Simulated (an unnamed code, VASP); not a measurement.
**NiO in two plane-wave programs**

Wanted: the spread between two codes on one cell, functional and k mesh. The cell is taken from a series of runs on this material, whose earlier steps may have relaxed, scaled, displaced or heated it; both programs get it as it stands. Other levels of theory on this material are compared in a session of their own.

Method: plane waves, with VASP 6.6.1 beside it; PBE and PBEsol, in the unnamed code.

In doubt: warnings of the run leave room for a lower electronic state (step 2), so energies may not be the lowest and differences between runs may mislead.

## (1) Set-up

It takes space group Fm-3m (No. 225, cubic). Conventional cell: a = 4.172 Å, b = 4.172 Å, c = 4.172 Å, α = 90.00°, β = 90.00°, γ = 90.00°. Ni has 6 O at 2.09 Å nearest. O has 6 Ni at 2.09 Å nearest. Farther neighbours and most contacts between anions are not listed.

## (2) the unnamed code: single point, PBE

The unnamed code runs on its default PAW (the set named soft_2) files.

With cell and atoms fixed, the geometry can't cause a difference; cores, projectors, grids and the points listed under the comparison can.

File input.yaml:

```yaml
crystal:
  lattice:
    - [0.0, -2.085901641, -2.085901641]
    - [-4.171803282, 0.0, 0.0]
    - [2.085901641, 4.171803282, -2.085901641]
  atoms:
    - { symbol: Ni, position: [0.666666667, 0.666666667, 0.333333333], spin: 2.0 }
    - { symbol: Ni, position: [0.333333333, 0.333333333, 0.666666667], spin: 2.0 }
    - { symbol: Ni, position: [0.0, 0.0, 0.0], spin: 2.0 }
    - { symbol: O, position: [0.666666667, 0.166666667, 0.333333333] }
    - { symbol: O, position: [0.333333333, 0.833333333, 0.666666667] }
    - { symbol: O, position: [0.0, 0.5, 0.0] }
magnetization:
  spin_polarized: true
kpoints:
  mp_grid: { grid: [9, 9, 9] }
hamiltonian:
  xc: pbe
scf:
  occupations: { method: fermi_dirac, width: 0.05 }
output:
  eigenvalues: true
```

The run is started by

```console
dft run input.yaml --threads 4 --pin off --max-ram 8192MiB --backend cpu --events-out ev --progress --plain --runs-dir out
```

Numbers of over 12 decimals in the logs are rounded to 6 here.

What it wrote:

```text
Engine: dft, aarch64-unknown-linux-gnu
Pseudopotentials: kind: paw
Pseudopotential: Ni, paw, valence charge 18, recommended cutoff 420 eV (normal), Ni.paw
Pseudopotential: O, paw, valence charge 6, recommended cutoff 420 eV (normal), O.paw
Functional definition: PBE
  parameter kappa = 0.804
  parameter beta = 0.066725
  exchange = pbe_x(kappa = kappa, mu = beta*pi^2/3)
  correlation = pbe_c(beta = beta)
Crystal: 6 atoms, lattice volume = 54.454 Å³
Basis set: ecut = 420 eV, 1045 PW (Γ)
Bands: 47, of which v1, the nominal top of the filled ones, is band 36 counted from 1 (35 counted from 0)
Symmetry: 24 space group operations
Space group: Fm-3m (ITA 225), of the structure as read, at distance tolerance 3.8e-5 Å
Magnetic group: BNS 225.116 (UNI 1618), of the structure as read, at distance tolerance 3.8e-5 Å
k-points: 125 of 729
Non-local potential: Ni, projectors of the file, l = 0: 3, l = 1: 2, l = 2: 3, l = 3: 1
Non-local potential: O, projectors of the file, l = 0: 2, l = 1: 2, l = 2: 1
PAW form: soft (Blöchl's): semilocal exchange-correlation on the pseudo side does not see the compensation charge
PAW one-centre angular grid: Ni, 590 points (default); XC on 64 Gauss nodes
PAW one-centre angular grid: O, 110 points (default); XC on 64 Gauss nodes
Initial density: superposition of atomic densities (chi_scale 0.1, normalization cell, long waves kept (reshape's long-wave potential 0.00 eV rms))
Starting moments: Σ|m| = 6 μB on 3 of 6 sites
Initial wavefunctions: pseudopotential atomic-orbital guess
Functional: x = pbe(κ = 0.804, μ = 0.219515), c = pbe(β = 0.066725)
SCF iter   1: F=—  HF=-19214.582414 eV  |F-HF|=—  |Δ(HF+E_count)|=         —  Δρ=2.85e-1 (↑7.81e-2 ↓2.85e-1)  dr2=2.60e1  dr2_m=1.32e1  M=1.527 μB ∫|m|=1.528 μB  β_m=0.30  ethr=3.10e-3  ⟨swp⟩=5.2  Hψ=38413  notcnv=0  defer=6
Mixer restart at iter 1: flushing history
preconditioner: auto → Kerker (q_TF=auto, 2.858 Å⁻¹)  [metal: Δε(μ)=0.004 eV  Ē_g=11.949 eV  σ=0.050 eV  W_gap=0.02  n_scr=20 (ndim 8)  ℏωp=34.9 eV  f_vac=0.000  D(μ)=4.91/eV (n_scr^D=58)]
spin=Collinear: Kerker preconditioning applied to the charge; magnetization (m = ρ↑ − ρ↓) channel mixes plain (no charge-response kernel on spin).
SCF iter   2: F=—  HF=-19215.519367 eV  |F-HF|=—  |Δ(HF+E_count)|=   9.37e-1  Δρ=1.07e-1 (↑4.50e-2 ↓1.07e-1)  dr2=2.47e0  dr2_m=2.41e0  M=2.906 μB ∫|m|=2.906 μB  β_m=0.38  ethr=3.10e-3  ⟨swp⟩=3.0  Hψ=26098  notcnv=0  defer=662
SCF iter   3: F=—  HF=-19216.545655 eV  |F-HF|=—  |Δ(HF+E_count)|=    1.03e0  Δρ=5.48e-2 (↑1.69e-2 ↓5.48e-2)  dr2=1.11e0  dr2_m=4.57e-1  M=3.225 μB ∫|m|=3.227 μB  β_m=0.50  ethr=3.10e-3  ⟨swp⟩=2.0  Hψ=15261  notcnv=0  defer=654
SCF iter   4: F=—  HF=-19216.943293 eV  |F-HF|=—  |Δ(HF+E_count)|=   3.98e-1  Δρ=3.15e-2 (↑2.36e-2 ↓3.15e-2)  dr2=8.76e-2  dr2_m=3.35e-1  M=4.122 μB ∫|m|=4.126 μB  β_m=0.58  ethr=1.54e-3  ⟨swp⟩=2.1  Hψ=16858  notcnv=0  defer=654
SCF iter   5: F=—  HF=-19216.990047 eV  |F-HF|=—  |Δ(HF+E_count)|=         —  Δρ=1.06e-2 (↑1.06e-2 ↓8.22e-3)  dr2=2.50e-2  dr2_m=3.60e-2  M=4.805 μB ∫|m|=4.818 μB  β_m=0.75  ethr=1.22e-4  ⟨swp⟩=2.2  Hψ=21445  notcnv=0  defer=731
Mixer restart at iter 5: flushing history
SCF iter   6: F=—  HF=-19217.004236 eV  |F-HF|=—  |Δ(HF+E_count)|=   1.42e-2  Δρ=8.99e-3 (↑7.76e-3 ↓8.99e-3)  dr2=6.58e-3  dr2_m=3.22e-2  M=4.970 μB ∫|m|=4.986 μB  β_m=0.88  ethr=3.47e-5  ⟨swp⟩=1.7  Hψ=15744  notcnv=0  defer=731
SCF iter   7: F=—  HF=-19217.013779 eV  |F-HF|=—  |Δ(HF+E_count)|=   9.54e-3  Δρ=5.47e-3 (↑5.41e-3 ↓5.47e-3)  dr2=2.15e-3  dr2_m=1.42e-2  M=5.084 μB ∫|m|=5.102 μB  β_m=0.72  ethr=9.15e-6  ⟨swp⟩=2.0  Hψ=20889  notcnv=0  defer=731
SCF iter   8: F=—  HF=-19217.019854 eV  |F-HF|=—  |Δ(HF+E_count)|=   6.08e-3  Δρ=4.76e-3 (↑1.51e-3 ↓4.76e-3)  dr2=1.06e-2  dr2_m=1.84e-3  M=5.180 μB ∫|m|=5.202 μB  β_m=0.69  ethr=2.98e-6  ⟨swp⟩=2.0  Hψ=22486  notcnv=0  defer=731
SCF iter   9: F=—  HF=-19217.014649 eV  |F-HF|=—  |Δ(HF+E_count)|=   5.21e-3  Δρ=8.25e-4 (↑3.66e-4 ↓8.25e-4)  dr2=2.40e-4  dr2_m=5.11e-5  M=5.191 μB ∫|m|=5.214 μB  β_m=0.85  ethr=2.98e-6  ⟨swp⟩=2.0  Hψ=22857  notcnv=0  defer=741
SCF iter  10: F=—  HF=-19217.014923 eV  |F-HF|=—  |Δ(HF+E_count)|=   2.74e-4  Δρ=5.23e-4 (↑2.62e-4 ↓5.23e-4)  dr2=4.19e-5  dr2_m=6.62e-5  M=5.185 μB ∫|m|=5.208 μB  β_m=0.92  ethr=3.34e-7  ⟨swp⟩=2.0  Hψ=16552  notcnv=0  defer=740
SCF iter  11: F=—  HF=-19217.014951 eV  |F-HF|=—  |Δ(HF+E_count)|=   2.86e-5  Δρ=3.62e-5 (↑1.70e-5 ↓3.62e-5)  dr2=6.53e-7  dr2_m=1.43e-7  M=5.178 μB ∫|m|=5.201 μB  β_m=0.96  ethr=5.82e-8  ⟨swp⟩=2.0  Hψ=17741  notcnv=0  defer=737
SCF iter  12: F=—  HF=-19217.014952 eV  |F-HF|=—  |Δ(HF+E_count)|=   5.25e-7  Δρ=1.39e-5 (↑1.05e-5 ↓1.39e-5)  dr2=5.25e-8  dr2_m=5.68e-8  M=5.178 μB ∫|m|=5.201 μB  β_m=0.98  ethr=9.07e-10  ⟨swp⟩=2.4  Hψ=20795  notcnv=0  defer=737
SCF iter  13: F=—  HF=-19217.014952 eV  |F-HF|=—  |Δ(HF+E_count)|=   6.28e-8  Δρ=2.27e-6 (↑1.03e-6 ↓2.27e-6)  dr2=3.67e-9  dr2_m=4.76e-10  M=5.178 μB ∫|m|=5.200 μB  β_m=0.99  ethr=7.29e-11  ⟨swp⟩=2.0  Hψ=17823  notcnv=0  defer=737
SCF iter  14: F=-19217.014952 eV  HF=-19217.014952 eV  |F-HF|=1.09e-11  |Δ(HF+E_count)|=   1.47e-9  Δρ=4.09e-7 (↑2.98e-7 ↓4.09e-7)  dr2=8.95e-11  dr2_m=2.40e-11  M=5.178 μB ∫|m|=5.200 μB  ethr=5.10e-12  ⟨swp⟩=7.1  Hψ=41905  notcnv=0
SCF 1 converged in 14 iterations: F = -19217.014952 eV  dr2 = 8.95e-11
  greatest PAW one-centre occupation: 1.002 electrons in one spin orbital (limit 2), on the Ni atom at site 2 (counted from 0), in its partial waves of l = 1
WARN: an SCF from ferrimagnetic starting moments (-2.00, 2.00, 2.00, 0.00, 0.00, 0.00 Bohr magnetons, atom by atom) was not made, by what the run has read of turns of its moments that order reads lower: the deck asks for what bars it, or types moments that do (magnetization.spin_polarized, in the input reference, names some of the keys), or the run goes by scf.lower_state_search: light, the default, which as a rule tries one only behind a close that has lost an order of both signs, or on which an open d or half-filled 4f shell of a PAW file has lost a moment that was set nearer to Hund's than to what is left; [rest of the remark cut]
SCF converged after 14 iterations
Magnetization: 5.1779 μB (38.5890 up, 33.4110 down)
Absolute magnetization: 5.1986 μB (∫|ρ↑−ρ↓|, with the PAW one-centre terms)
Spin contamination: 0.0203 ħ² per cell (⟨S²⟩ above its minimum at these occupations)
Per-site moments (μB) at R_I (Å): [(1.396551, 0.860434), (1.396551, 0.860434), (1.396551, 0.860434), (0.274215, 0.860434), (0.274215, 0.860434), (0.274215, 0.860434)]
Free energy (F): -19217.014952 eV
Harris-Foulkes:  -19217.014952 eV  (|F-HF|=1.09e-11)
Internal energy: -19216.987165 eV  (E = F + TS)
E sigma→0 (E₀):  -19217.001058 eV
Entropy (-TS):   -0.027786 eV (-4.631 meV/atom)
Fermi energy:    14.541701 eV
--- Per-component energies (eV) ---
  E_band       = -975.651861
  E_kinetic    = 1356.605044
  E_local      = -11978.936518  (includes V_loc(G=0)·N_el)
  E_nonlocal   = 2078.504139
  E_hartree    = 4936.020576
  E_xc         = -468.213854
  E_vxc        = -600.651270  (∫ρ·V_xc dr)
  E_paw        = -5376.579208  (= ΣΔE_a)
  E_vpaw       = -1703.224754  (= ΣTr[D̂ρ^β])
  E_aug_tail   = 0.009387  (compensation charges beyond the density's cutoff)
  E_ewald      = -9764.396731
  E_smearing   = -0.027786  (= −TS)
  E_closure    = 0.000000  (closes the sum)
  Σ components = -19217.014952   (vs F -19217.014952, Δ=0.00e0)
--- Band table (eV; the first three rows and the last of 250) ---
  k-point 0 ↑: bands = [... 32 lower, 12.6722, 12.8391, 12.8391, 13.0543, 13.0543, 13.9869, 13.9869, 15.9993, ... 7 higher]
  k-point 1 ↑: bands = [... 32 lower, 12.6982, 12.7571, 12.9682, 13.0070, 13.0838, 13.4324, 14.4142, 16.2775, ... 7 higher]
  k-point 2 ↑: bands = [... 32 lower, 12.8043, 12.8209, 12.8226, 12.9573, 13.0434, 13.0805, 14.6525, 16.9773, ... 7 higher]
  k-point 124 ↓: bands = [... 32 lower, 13.9096, 15.1124, 15.1124, 15.9460, 15.9460, 16.6894, 16.6896, 20.2303, ... 7 higher]
```

Run time: 17 s. Hardware: 4 threads of Arm Neoverse V1, shared host; peak memory 0.74 GiB.

## (3) VASP: single point, PBE

The same cell, functional, mesh and smearing now go to VASP, with its own data sets.

Lines of VASP's logs that name or quote its potential files are left out.

File INCAR:

```
SYSTEM = NiO
PREC = Accurate
ENCUT = 520
EDIFF = 1E-06
NELM = 200
ISMEAR = -1
SIGMA = 0.05
LREAL = .FALSE.
ALGO = Normal
GGA = PE
NBANDS = 36
ISPIN = 2
MAGMOM = 1.4 1.4 1.4 0.27 0.27 0.27
LASPH = .TRUE.
LMAXMIX = 4
LORBIT = 11
LWAVE = .FALSE.
LCHARG = .FALSE.
ISIF = 2
GGA_COMPAT = .FALSE.
KPAR = 2
```

File POSCAR:

```
NiO
1.0
    0.0000000000     -2.0859016410     -2.0859016410
   -4.1718032820      0.0000000000      0.0000000000
    2.0859016410      4.1718032820     -2.0859016410
Ni O
3 3
Direct
    0.6666666667      0.6666666667      0.3333333333
    0.3333333333      0.3333333333      0.6666666667
    0.0000000000      0.0000000000      0.0000000000
    0.6666666667      0.1666666667      0.3333333333
    0.3333333333      0.8333333333      0.6666666667
    0.0000000000      0.5000000000      0.0000000000
```

File KPOINTS:

```
Automatic mesh
0
Gamma
9 9 9
0 0 0
```

Potentials, in the order of the species: Ni and O (PBE family, release 64).

The run is started by

```console
mpirun -np 2 vasp_std
```

What it wrote:

```text
[banner, memory and clock lines left out]
running    2 mpi-ranks, on    1 nodes
 distrk:  each k-point on    1 cores,    2 groups
 distr:  one band on    1 cores,    1 groups

 POSCAR found type information on POSCAR NiO
 POSCAR found :  2 types and       6 ions
 LDA part: xc-table for (Slater+PW92), standard interpolation
 POSCAR, INCAR and KPOINTS ok, starting setup
 FFT: planning ... GRIDC
 FFT: planning ... GRID_SOFT
 FFT: planning ... GRID
 WAVECAR not read
 entering main loop
       N       E                     dE             d eps       ncg     rms          rms(c)
DAV:   1     0.453058943318E+03    0.45306E+03   -0.21914E+04 18384   0.176E+03
DAV:   2     0.171619399328E+02   -0.43590E+03   -0.39588E+03 18268   0.406E+02
DAV:   3    -0.392472082473E+02   -0.56409E+02   -0.52907E+02 19764   0.156E+02
DAV:   4    -0.410791449424E+02   -0.18319E+01   -0.18133E+01 20724   0.297E+01
DAV:   5    -0.411148387287E+02   -0.35694E-01   -0.35682E-01 22656   0.378E+00    0.262E+01
DAV:   6    -0.376184020888E+02    0.34964E+01   -0.45900E+01 24316   0.945E+01    0.314E+01
DAV:   7    -0.343112871871E+02    0.33071E+01   -0.11678E+01 22596   0.740E+01    0.107E+01
DAV:   8    -0.344263057852E+02   -0.11502E+00   -0.18660E+00 22212   0.112E+01    0.713E+00
DAV:   9    -0.344147581832E+02    0.11548E-01   -0.15267E-01 26916   0.498E+00    0.177E+00
DAV:  10    -0.344227801868E+02   -0.80220E-02   -0.49357E-02 19156   0.156E+00    0.499E-01
DAV:  11    -0.344232595786E+02   -0.47939E-03   -0.27290E-03 23092   0.643E-01    0.247E-01
DAV:  12    -0.344233456371E+02   -0.86058E-04   -0.86535E-04 25968   0.337E-01    0.858E-02
DAV:  13    -0.344233614140E+02   -0.15777E-04   -0.12130E-04 23124   0.110E-01    0.419E-02
DAV:  14    -0.344233548331E+02    0.65809E-05   -0.24957E-05 22852   0.492E-02    0.138E-02
DAV:  15    -0.344233548227E+02    0.10364E-07   -0.23506E-06 15968   0.190E-02
   1 F= -.34423355E+02 E0= -.34408625E+02  d E =-.294589E-01  mag=     5.0678
```

Hardware: 2 MPI ranks of AMD EPYC 9R45 (Zen 5), shared host.

From OUTCAR (step 3):

```text
ion  position               nearest neighbor table
   1  0.667  0.667  0.333-   6 2.09   4 2.09   5 2.09   4 2.09   6 2.09   5 2.09   2 2.95   3 2.95
                             2 2.95   3 2.95   3 2.95   2 2.95   3 2.95   3 2.95   2 2.95   2 2.95
   2  0.333  0.333  0.667-   6 2.09   5 2.09   6 2.09   5 2.09   4 2.09   4 2.09   3 2.95   1 2.95
                             1 2.95   3 2.95   1 2.95   3 2.95   3 2.95   3 2.95   1 2.95   1 2.95
   3  0.000  0.000  0.000-   4 2.09   5 2.09   4 2.09   6 2.09   6 2.09   5 2.09   2 2.95   1 2.95
                             2 2.95   1 2.95   2 2.95   1 2.95   1 2.95   1 2.95   2 2.95   2 2.95
   4  0.667  0.167  0.333-   3 2.09   1 2.09   2 2.09   1 2.09   3 2.09   2 2.09
   5  0.333  0.833  0.667-   3 2.09   2 2.09   3 2.09   2 2.09   1 2.09   1 2.09
   6  0.000  0.500  0.000-   1 2.09   2 2.09   1 2.09   3 2.09   3 2.09   2 2.09

  LATTYP: Found a body centered orthorhombic cell.
 ALAT       =     2.9499103905
 B/A-ratio  =     1.4142135624
 C/A-ratio  =     3.0000000000

 Subroutine GETGRP returns: Found  8 space group operations
 (whereof  8 operations were pure point group operations)

The static configuration has the point symmetry D_2h.

 Found    125 irreducible k-points:

   k-points           NKPTS =    125   k-points in BZ     NKDIM =    125   number of bands    NBANDS=     36

   dimension x,y,z NGX =    24 NGY =   32 NGZ =   40
   dimension x,y,z NGXF=    48 NGYF=   64 NGZF=   80

   ENCUT  =  520.0 eV  38.22 Ry    6.18 a.u.   5.48  7.76  9.50*2*pi/ulx,y,z

   NELECT =      48.0000    total number of electrons

 k-points in reciprocal lattice and weights: Automatic mesh
   0.00000000  0.00000000  0.00000000       0.001
   0.11111111  0.00000000  0.00000000       0.005
   0.22222222  0.00000000  0.00000000       0.005
   0.33333333  0.00000000  0.00000000       0.005
   0.44444444  0.00000000  0.00000000       0.005
   0.00000000  0.11111111  0.00000000       0.005
   0.11111111  0.11111111  0.00000000       0.011
   0.22222222  0.11111111  0.00000000       0.011
   0.33333333  0.11111111  0.00000000       0.011
[...]
0.11111111  0.00000000  0.44444444       0.003
   0.00000000  0.11111111  0.44444444       0.003

 average (electrostatic) potential at core
       1 -83.8072       2 -83.8072       3 -83.8073       4 -68.1148       5 -68.1148
       6 -68.1148

 E-fermi :   7.9654

 spin component 1
 k-point     1 :       0.0000    0.0000    0.0000
  band No.  band energies     occupation
    ...
     23       6.2926      1.00000
     24       6.4955      1.00000
     25       6.4955      1.00000
     26       7.4445      0.99997
     27       7.4445      0.99997
     28       9.5014      0.00000
     29      16.6994      0.00000
     30      16.6994      0.00000
     31      17.1937      0.00000
     32      17.1937      0.00000
    ...

 k-point     2 :       0.1111    0.0000    0.0000
  band No.  band energies     occupation
    ...
     23       6.3401      1.00000
     24       6.4275      1.00000
     25       6.4696      1.00000
     26       7.0363      1.00000
     27       7.4211      0.99998
     28      10.1578      0.00000
     29      16.4751      0.00000
     30      16.7202      0.00000
     31      17.3854      0.00000
     32      17.8638      0.00000
    ...

 k-point     3 :       0.2222    0.0000    0.0000
  band No.  band energies     occupation
    ...
     23       6.3591      1.00000
     24       6.4024      1.00000
     25       6.7560      1.00000
     26       6.7793      1.00000
     27       6.9540      1.00000
     28      11.5996      0.00000
     29      15.9551      0.00000
     30      16.4489      0.00000
     31      18.1366      0.00000
     32      18.6080      0.00000
    ...

 k-point     4 :       0.3333    0.0000    0.0000
  band No.  band energies     occupation
    ...
     23       6.3565      1.00000
     24       6.3645      1.00000
     25       6.3794      1.00000
     26       6.8508      1.00000
     27       7.3464      1.00000
     28      13.1748      0.00000
     29      14.9208      0.00000
     30      16.4018      0.00000
     31      18.2395      0.00000
     32      18.4480      0.00000
    ...

 k-point     5 :       0.4444    0.0000    0.0000
  band No.  band energies     occupation
    ...
     23       6.4479      1.00000
     24       6.4632      1.00000
     25       6.4811      1.00000
     26       7.2389      1.00000
     27       7.5028      0.99990
     28      14.2060      0.00000
     29      14.6038      0.00000
     30      15.7967      0.00000
     31      18.1342      0.00000
     32      18.5270      0.00000
    ...

 k-point     6 :       0.0000    0.1111    0.0000
  band No.  band energies     occupation
    ...
     23       6.3782      1.00000
     24       6.5577      1.00000
     25       6.6674      1.00000
     26       7.2128      1.00000
     27       7.7011      0.99496
     28       9.8789      0.00000
     29      16.1896      0.00000
     30      16.3329      0.00000
     31      17.1536      0.00000
     32      17.4154      0.00000
    ...

  Total        1.7341399      1.7811219      1.7811219      0.0000000     -0.0173107     -0.0000000
  in kB       51.0225302     52.4048525     52.4048525      0.0000000     -0.5093218     -0.0000000
  external PRESSURE =      51.9440784 kB  Pullay stress =       0.0000000 kB

  energy-cutoff  :      520.00
  volume of cell :       54.45
      direct lattice vectors                 reciprocal lattice vectors
     0.000000000 -2.085901641 -2.085901641     0.000000000 -0.159802997 -0.319605994
    -4.171803282  0.000000000  0.000000000    -0.239704495  0.079901498 -0.079901498
     2.085901641  4.171803282 -2.085901641     0.000000000  0.159802997 -0.159802997

 POSITION                                       TOTAL-FORCE (eV/Angst)
 -----------------------------------------------------------------------------------
     -2.08590     -0.00000     -2.08590         0.000000     -0.000000     -0.000000
      0.00000      2.08590     -2.08590        -0.000000      0.000000      0.000000
      0.00000      0.00000      0.00000        -0.000000      0.000000      0.000000
     -0.00000     -0.00000     -2.08590         0.000000     -0.000000     -0.000000
     -2.08590      2.08590     -2.08590        -0.000000     -0.000000     -0.000000
     -2.08590      0.00000      0.00000        -0.000000     -0.000000      0.000000
 -----------------------------------------------------------------------------------
    total drift:                               -0.000000     -0.000000     -0.000000

  FREE ENERGIE OF THE ION-ELECTRON SYSTEM (eV)
  ---------------------------------------------------
  free  energy   TOTEN  =       -34.4233548227 eV

  energy  without entropy=      -34.3938959200  energy(sigma->0) =      -34.40862537

 total charge
# of ion       s       p       d       tot
------------------------------------------
    1        0.333   0.407   8.255   8.995
    2        0.333   0.407   8.255   8.995
    3        0.333   0.407   8.255   8.995
    4        1.557   3.422   0.000   4.980
    5        1.557   3.422   0.000   4.980
    6        1.557   3.422   0.000   4.980
--------------------------------------------------
tot          5.670  11.488  24.766  41.923

 magnetization (x)
# of ion       s       p       d       tot
------------------------------------------
    1        0.011   0.015   1.368   1.395
    2        0.011   0.015   1.368   1.395
    3        0.011   0.015   1.368   1.395
    4        0.028   0.225   0.000   0.253
    5        0.028   0.225   0.000   0.253
    6        0.028   0.225   0.000   0.253
--------------------------------------------------
tot          0.118   0.720   4.105   4.943

[... 6 further parts left out ...]
```

Oxides and halides of Ni are often magnetic insulators, and a metal at this level, without U or exact exchange, may be an artefact.

## (4) Side by side

Known differences besides the potentials themselves: VASP starts from the moments at which the unnamed code ended; the data sets hold 72 valence electrons in the unnamed code (on its default PAW (the set named soft_2) files) and 48 in VASP; the cutoff is 420 eV in the unnamed code and 520 eV in VASP; site moments are counted in spheres of each program's own size. Total energies have different zeros and are not compared.

The two programs side by side:

```tsv
quantity	unnamed code	VASP	difference
total moment (μB)	5.18	5.07	+0.11
moment on Ni1 (μB)	1.40	1.40	0.00
moment on Ni2 (μB)	1.40	1.40	0.00
moment on Ni3 (μB)	1.40	1.40	0.00
moment on O4 (μB)	0.27	0.25	+0.02
moment on O5 (μB)	0.27	0.25	+0.02
moment on O6 (μB)	0.27	0.25	+0.02
```

[end of part 1 of 2]

[Lines on the potential files, build, host, timing and source positions are cut from VASP's logs without a mark.]

[Logs are printed without paths, hosts, clocks, repeated set-up lines and the standing remarks that a program may print on its own settings, such as how far it seeks lower states.]

[Hosts, paths, dates, database ids (printed as entryN), source tags and the programs' standing remarks are cut or masked in the printed files.]

[VASP runs that did not converge can be left out without a line of their own.]
